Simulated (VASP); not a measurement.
# EuMg2Bi2 with PBEsol + U: from relaxation to properties

What structure and properties does PBEsol + U give EuMg2Bi2, and how near are they to the measured ones? The steps: first try, full relaxation (PBEsol + U), single point with fields (PBEsol + U), bands along the symmetry lines (PBEsol + U), density of states (PBEsol + U), zone-centre phonons (PBEsol + U) and independent-particle dielectric function (PBEsol + U). The start is a cell from a database of measured crystal structures.

Main program and level: VASP 6.6.1; PBEsol, DFT+U (Eu f 7 eV), spin-polarised from a ferromagnetic start (one magnetic atom a cell); plane waves and PAW (Eu, Mg, Bi_d), in the first sound run; inputs show where later runs differ.

**Measured values to reproduce.**

For EuMg2Bi2, trigonal CaAl2Si2-type (self-flux grown single crystal), “Zero-field magnetic ground state of EuMg2Bi2” (2020, arxiv:2009.06880) quotes earlier work: lattice constant a (a, hexagonal cell) 4.7724 ± 0.0003 Å [quoted from earlier work; measurement temperature not stated]; lattice constant c (c, hexagonal cell) 7.8483 ± 0.0005 Å [quoted from earlier work; measurement temperature not stated].

### 1. The structure

It takes space group P-3m1 (No. 164, trigonal). Conventional cell: a = 4.772 Å, b = 4.772 Å, c = 7.837 Å, α = 90.00°, β = 90.00°, γ = 120.00°. Nearest to Eu lie 6 Bi at 3.38 Å. Nearest to Mg lie 4 Bi at 2.92 to 2.96 Å. Bi has 4 Mg at 2.92 to 2.96 Å and 3 Eu at 3.38 Å nearest. Farther neighbours are not listed.

### 2. First try

This run is made with a changed input; what comes of it follows.

File INCAR:

```
SYSTEM = EuMg2Bi2
PREC = Accurate
ENCUT = 450
EDIFF = 1E-06
NELM = 74
ISMEAR = 1
SIGMA = 0.2
LREAL = .FALSE.
ALGO = Normal
GGA = QQ
NBANDS = 34
ISPIN = 2
MAGMOM = 7 0 0 0 0
LDAU = .TRUE.
LDAUTYPE = 2
LDAUL = 3 -1 -1
LDAUU = 7 0 0
LDAUJ = 0 0 0
LDAUPRINT = 1
LASPH = .TRUE.
LMAXMIX = 6
AMIX = 0.2
BMIX = 1E-04
AMIX_MAG = 0.8
BMIX_MAG = 1E-04
LORBIT = 11
LWAVE = .FALSE.
LCHARG = .FALSE.
KPAR = 4
IBRION = 2
NSW = 30
ISIF = 3
EDIFFG = -0.01
```

File POSCAR:

```
EuMg2Bi2
1.0
    4.7716000000      0.0000000000      0.0000000000
   -2.3858000000      4.1323268167      0.0000000000
    0.0000000000      0.0000000000      7.8365000000
Eu Mg Bi
1 2 2
Direct
    0.0000000000      0.0000000000      0.0000000000
    0.6666666667      0.3333333333      0.6276000000
    0.3333333333      0.6666666667      0.3724000000
    0.6666666667      0.3333333333      0.2499200000
    0.3333333333      0.6666666667      0.7500800000
```

File KPOINTS:

```
Automatic mesh
0
Gamma
6 6 3
0 0 0
```

PAW data sets: Eu, Mg and Bi_d (PBE family, release 64).

On the command line:

```sh
> mpirun -np 4 vasp_std
```

The log of the run:

```text
[banner, memory and clock lines left out]
running    4 mpi-ranks, on    1 nodes
[...]
|                                                                             |
|     EEEEEEE  RRRRRR   RRRRRR   OOOOOOO  RRRRRR      ###     ###     ###     |
|     E        R     R  R     R  O     O  R     R     ###     ###     ###     |
|     E        R     R  R     R  O     O  R     R     ###     ###     ###     |
|     EEEEE    RRRRRR   RRRRRR   O     O  RRRRRR       #       #       #      |
|     E        R   R    R   R    O     O  R   R                               |
|     E        R    R   R    R   O     O  R    R      ###     ###     ###     |
|     EEEEEEE  R     R  R     R  OOOOOOO  R     R     ###     ###     ###     |
|                                                                             |
|     Error: One of the selected functionals does not exist.                  |
|                                                                             |
|       ---->  I REFUSE TO CONTINUE WITH THIS SICK JOB ... BYE!!! <----       |
|                                                                             |

1
1
1
1
```

Wall time 4.4 s (4 MPI ranks of Intel Xeon Platinum 8488C (Sapphire Rapids), shared host).

Lines that name or quote the potential files are left out of all logs, and their timing lines are given in words.

VASP stopped before it finished a first electronic cycle.

VASP's message: “Error: One of the selected functionals does not exist.”. No number of this run is used.

The fault in the input: unknown functional word (GGA = "QQ"). Use a GGA word that VASP lists.

### 3. Full relaxation (PBEsol + U)

Properties are meant for the cell that this level of theory prefers, so cell and atoms are relaxed first (ISIF = 3) until forces and stress are small; EDIFFG sets the threshold.

Edit INCAR of step 2 so:

```diff
@@ -4,3 +4,3 @@
 EDIFF = 1E-06
-NELM = 74
+NELM = 150
 ISMEAR = 1
@@ -9,3 +9,3 @@
 ALGO = Normal
-GGA = QQ
+GGA = PS
 NBANDS = 34
@@ -30,3 +30,3 @@
 IBRION = 2
-NSW = 30
+NSW = 60
 ISIF = 3
```

POSCAR is that of step 2.

KPOINTS is that of step 2.

On the command line:

```sh
> mpirun -np 4 vasp_std
```

The log of the run:

```text
[banner, memory and clock lines left out]
running    4 mpi-ranks, on    1 nodes
 distrk:  each k-point on    1 cores,    4 groups
 distr:  one band on    1 cores,    1 groups

 POSCAR found type information on POSCAR EuMgBi
 POSCAR found :  3 types and       5 ions
|                                                                             |
|               ----> ADVICE to this user running VASP <----                  |
|                                                                             |
|     You enforced a specific xc type in the INCAR file but a different       |
|     [... a line on the potential file left out ...]
|     I HOPE YOU KNOW WHAT YOU ARE DOING!                                     |
|                                                                             |

 LDA part: xc-table for (Slater+PW92), standard interpolation
 POSCAR, INCAR and KPOINTS ok, starting setup
 FFT: planning ... GRIDC
 FFT: planning ... GRID_SOFT
 FFT: planning ... GRID
 WAVECAR not read
 entering main loop
       N       E                     dE             d eps       ncg     rms          rms(c)
DAV:   1     0.466674097552E+03    0.46667E+03   -0.21123E+04  3078   0.410E+03
DAV:   2     0.670051818789E+02   -0.39967E+03   -0.37240E+03  3048   0.551E+02
DAV:   3    -0.125729199519E+02   -0.79578E+02   -0.77722E+02  3174   0.207E+02
DAV:   4    -0.193008976868E+02   -0.67280E+01   -0.66949E+01  4270   0.588E+01
DAV:   5    -0.198702429698E+02   -0.56935E+00   -0.56851E+00  4384   0.138E+01    0.327E+01
DAV:   6    -0.259972168791E+02   -0.61270E+01   -0.22272E+00  3788   0.183E+01    0.157E+01
DAV:   7    -0.259916325864E+02    0.55843E-02   -0.16194E+00  3944   0.220E+01    0.108E+01
DAV:   8    -0.259529343452E+02    0.38698E-01   -0.27502E-01  4304   0.949E+00    0.987E+00
DAV:   9    -0.259469331071E+02    0.60012E-02   -0.51711E-02  3976   0.122E+00    0.741E+00
DAV:  10    -0.259390475437E+02    0.78856E-02   -0.52654E-02  3632   0.296E+00    0.462E+00
DAV:  11    -0.259412332548E+02   -0.21857E-02   -0.12862E-02  3918   0.978E-01    0.257E+00
DAV:  12    -0.259421645192E+02   -0.93126E-03   -0.50146E-03  4096   0.164E+00    0.754E-01
DAV:  13    -0.259410880059E+02    0.10765E-02   -0.20117E-03  3688   0.638E-01    0.338E-01
DAV:  14    -0.259410534139E+02    0.34592E-04   -0.33295E-04  4168   0.181E-01    0.229E-01
DAV:  15    -0.259409692574E+02    0.84156E-04   -0.25465E-04  3704   0.238E-01    0.278E-01
DAV:  16    -0.259409668693E+02    0.23881E-05   -0.63479E-05  3696   0.105E-01    0.148E-01
DAV:  17    -0.259409685595E+02   -0.16902E-05   -0.21374E-05  4064   0.949E-02    0.433E-02
DAV:  18    -0.259409678009E+02    0.75862E-06   -0.41300E-06  2760   0.224E-02
   1 F= -.25940968E+02 E0= -.25941378E+02  d E =-.259410E+02  mag=     7.0001
 curvature:   0.00 expect dE= 0.000E+00 dE for cont linesearch  0.000E+00
 trial: gam= 0.00000 g(F)=  0.100E-02 g(S)=  0.187E-03 ort = 0.000E+00 (trialstep = 0.100E+01)
 search vector abs. value=  0.119E-02
 bond charge predicted
       N       E                     dE             d eps       ncg     rms          rms(c)
DAV:   1    -0.259398943068E+02    0.10743E-02   -0.34415E-01  3184   0.594E+00    0.364E-01
DAV:   2    -0.259424344585E+02   -0.25402E-02   -0.28616E-02  3936   0.222E+00    0.192E-01
DAV:   3    -0.259423098869E+02    0.12457E-03   -0.38497E-04  3680   0.236E-01    0.155E-01
DAV:   4    -0.259421423791E+02    0.16751E-03   -0.12830E-04  4208   0.288E-01    0.777E-02
DAV:   5    -0.259420466639E+02    0.95715E-04   -0.86731E-05  3664   0.238E-01    0.431E-02
DAV:   6    -0.259420227237E+02    0.23940E-04   -0.63845E-05  4256   0.179E-01    0.314E-02
DAV:   7    -0.259420235303E+02   -0.80659E-06   -0.17800E-05  3496   0.367E-02    0.524E-02
DAV:   8    -0.259420228614E+02    0.66889E-06   -0.86315E-07  1688   0.180E-02
   2 F= -.25942023E+02 E0= -.25942431E+02  d E =-.105506E-02  mag=     7.0002
[...]
3 F= -.25943614E+02 E0= -.25944014E+02  d E =-.264588E-02  mag=     7.0002
[...]
4 F= -.25943654E+02 E0= -.25944053E+02  d E =-.268648E-02  mag=     7.0002
[...]
5 F= -.25943672E+02 E0= -.25944104E+02  d E =-.179652E-04  mag=     7.0006
 trial-energy change:   -0.000018  1 .order    0.000010   -0.000392    0.000411
 step:   0.9318(harm=  0.8437)  dis= 0.00074  next Energy=   -25.943764 (dE=-0.110E-03)
 bond charge predicted
       N       E                     dE             d eps       ncg     rms          rms(c)
DAV:   1    -0.259466551306E+02   -0.29837E-02   -0.60413E-02  3516   0.479E+00    0.220E+00
DAV:   2    -0.259448038617E+02    0.18513E-02   -0.63399E-03  4266   0.201E+00    0.740E-01
DAV:   3    -0.259440679248E+02    0.73594E-03   -0.12722E-03  3694   0.936E-01    0.464E-01
DAV:   4    -0.259438355337E+02    0.23239E-03   -0.62037E-04  4008   0.482E-01    0.273E-01
DAV:   5    -0.259438226595E+02    0.12874E-04   -0.64073E-05  3984   0.916E-02    0.172E-01
DAV:   6    -0.259437732540E+02    0.49405E-04   -0.57406E-05  4084   0.942E-02    0.215E-01
DAV:   7    -0.259437494989E+02    0.23755E-04   -0.85928E-05  4036   0.150E-01    0.466E-02
DAV:   8    -0.259437485492E+02    0.94975E-06   -0.31088E-05  4320   0.994E-02    0.104E-01
DAV:   9    -0.259437495243E+02   -0.97507E-06   -0.47438E-06  2786   0.160E-02
   6 F= -.25943750E+02 E0= -.25944166E+02  d E =-.952422E-04  mag=     7.0004
 curvature:  -0.48 expect dE=-0.529E-05 dE for cont linesearch -0.788E-06
 trial: gam=-0.05323 g(F)=  0.263E-05 g(S)=  0.833E-05 ort = 0.207E-04 (trialstep = 0.157E+01)
 search vector abs. value=  0.949E-05
 reached required accuracy - stopping structural energy minimisation
```

The job ended after 4.4 min (4 MPI ranks; peak memory 1.7 GiB).

(Part 1 of 7 ends here.)

[Lines on the potential files, build, host, timing and source positions are cut from VASP's logs without a mark.]

[Logs are printed without paths, hosts, clocks, repeated set-up lines and the standing remarks that a program may print on its own settings, such as how far it seeks lower states.]

[Hosts, paths, dates, database ids (printed as entryN), source tags and the programs' standing remarks are cut or masked in the printed files.]

[A measured line is paired with the nearest computed mode of its activity, which favours agreement.]

[In band tables of VASP the shares of atoms and orbitals are scaled to a sum of 1 inside the atoms' spheres.]
